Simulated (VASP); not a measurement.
Input of a VASP 6.6.1 run:

POSCAR

```
ScPd
1.0
    3.2830000000      0.0000000000      0.0000000000
    0.0000000000      3.2830000000      0.0000000000
    0.0000000000      0.0000000000      3.2830000000
Pd Sc
1 1
Direct
    0.0000000000      0.0000000000      0.0000000000
    0.5000000000      0.5000000000      0.5000000000
```

INCAR.step1

```
SYSTEM = ScPd
PREC = Accurate
ENCUT = 600
EDIFF = 1E-8
ISMEAR = 1
SIGMA = 0.1
LREAL = .FALSE.
LASPH = .TRUE.
NELM = 100
ALGO = Normal
ISIF = 3
LWAVE = .FALSE.
LCHARG = .FALSE.
METAGGA = R2SCAN
LMIXTAU = .TRUE.
IBRION = 2
NSW = 40
EDIFFG = -0.002
```

INCAR.step2

```
SYSTEM = ScPd
PREC = Accurate
ENCUT = 600
EDIFF = 1E-8
ISMEAR = 1
SIGMA = 0.1
LREAL = .FALSE.
LASPH = .TRUE.
NELM = 100
ALGO = Normal
ISIF = 3
LWAVE = .FALSE.
LCHARG = .FALSE.
METAGGA = R2SCAN
LMIXTAU = .TRUE.
IBRION = 6
NFREE = 2
POTIM = 0.015
NSW = 1
```

KPOINTS

```
regular mesh
0
G
  6 6 6
  0 0 0
```

Potentials or basis: VASP PAW PBE potentials, release 64 (Pd, Sc_sv).

Launch:

```bash
$ cat potpaw_PBE.64/Pd/POTCAR potpaw_PBE.64/Sc_sv/POTCAR > POTCAR
$ cp INCAR.step1 INCAR
$ mpirun -np 1 vasp_std > vasp.out
$ cp CONTCAR POSCAR
$ cp INCAR.step2 INCAR
$ mpirun -np 1 vasp_std > vasp.out
```

(1) What does it give for the elastic constants C11, C12, C44?

(2) Predict the Voigt bulk modulus.

(3) What does it give for the highest phonon frequency at Γ, LO-TO splitting left out?

## Answers

(1) 228, 72, 57 GPa.

(2) 124 GPa.

(3) 169 cm⁻¹.

Caveat: the PAW data sets were made with another functional, which shifts forces and pressure a little.

Time and hardware: the r2SCAN elastic-constant run behind this (2 atoms in its input) took 35 min of wall time on one MPI rank of Intel Xeon Platinum 8259CL (Skylake/Cascade Lake). The host was shared, so the time is rough.
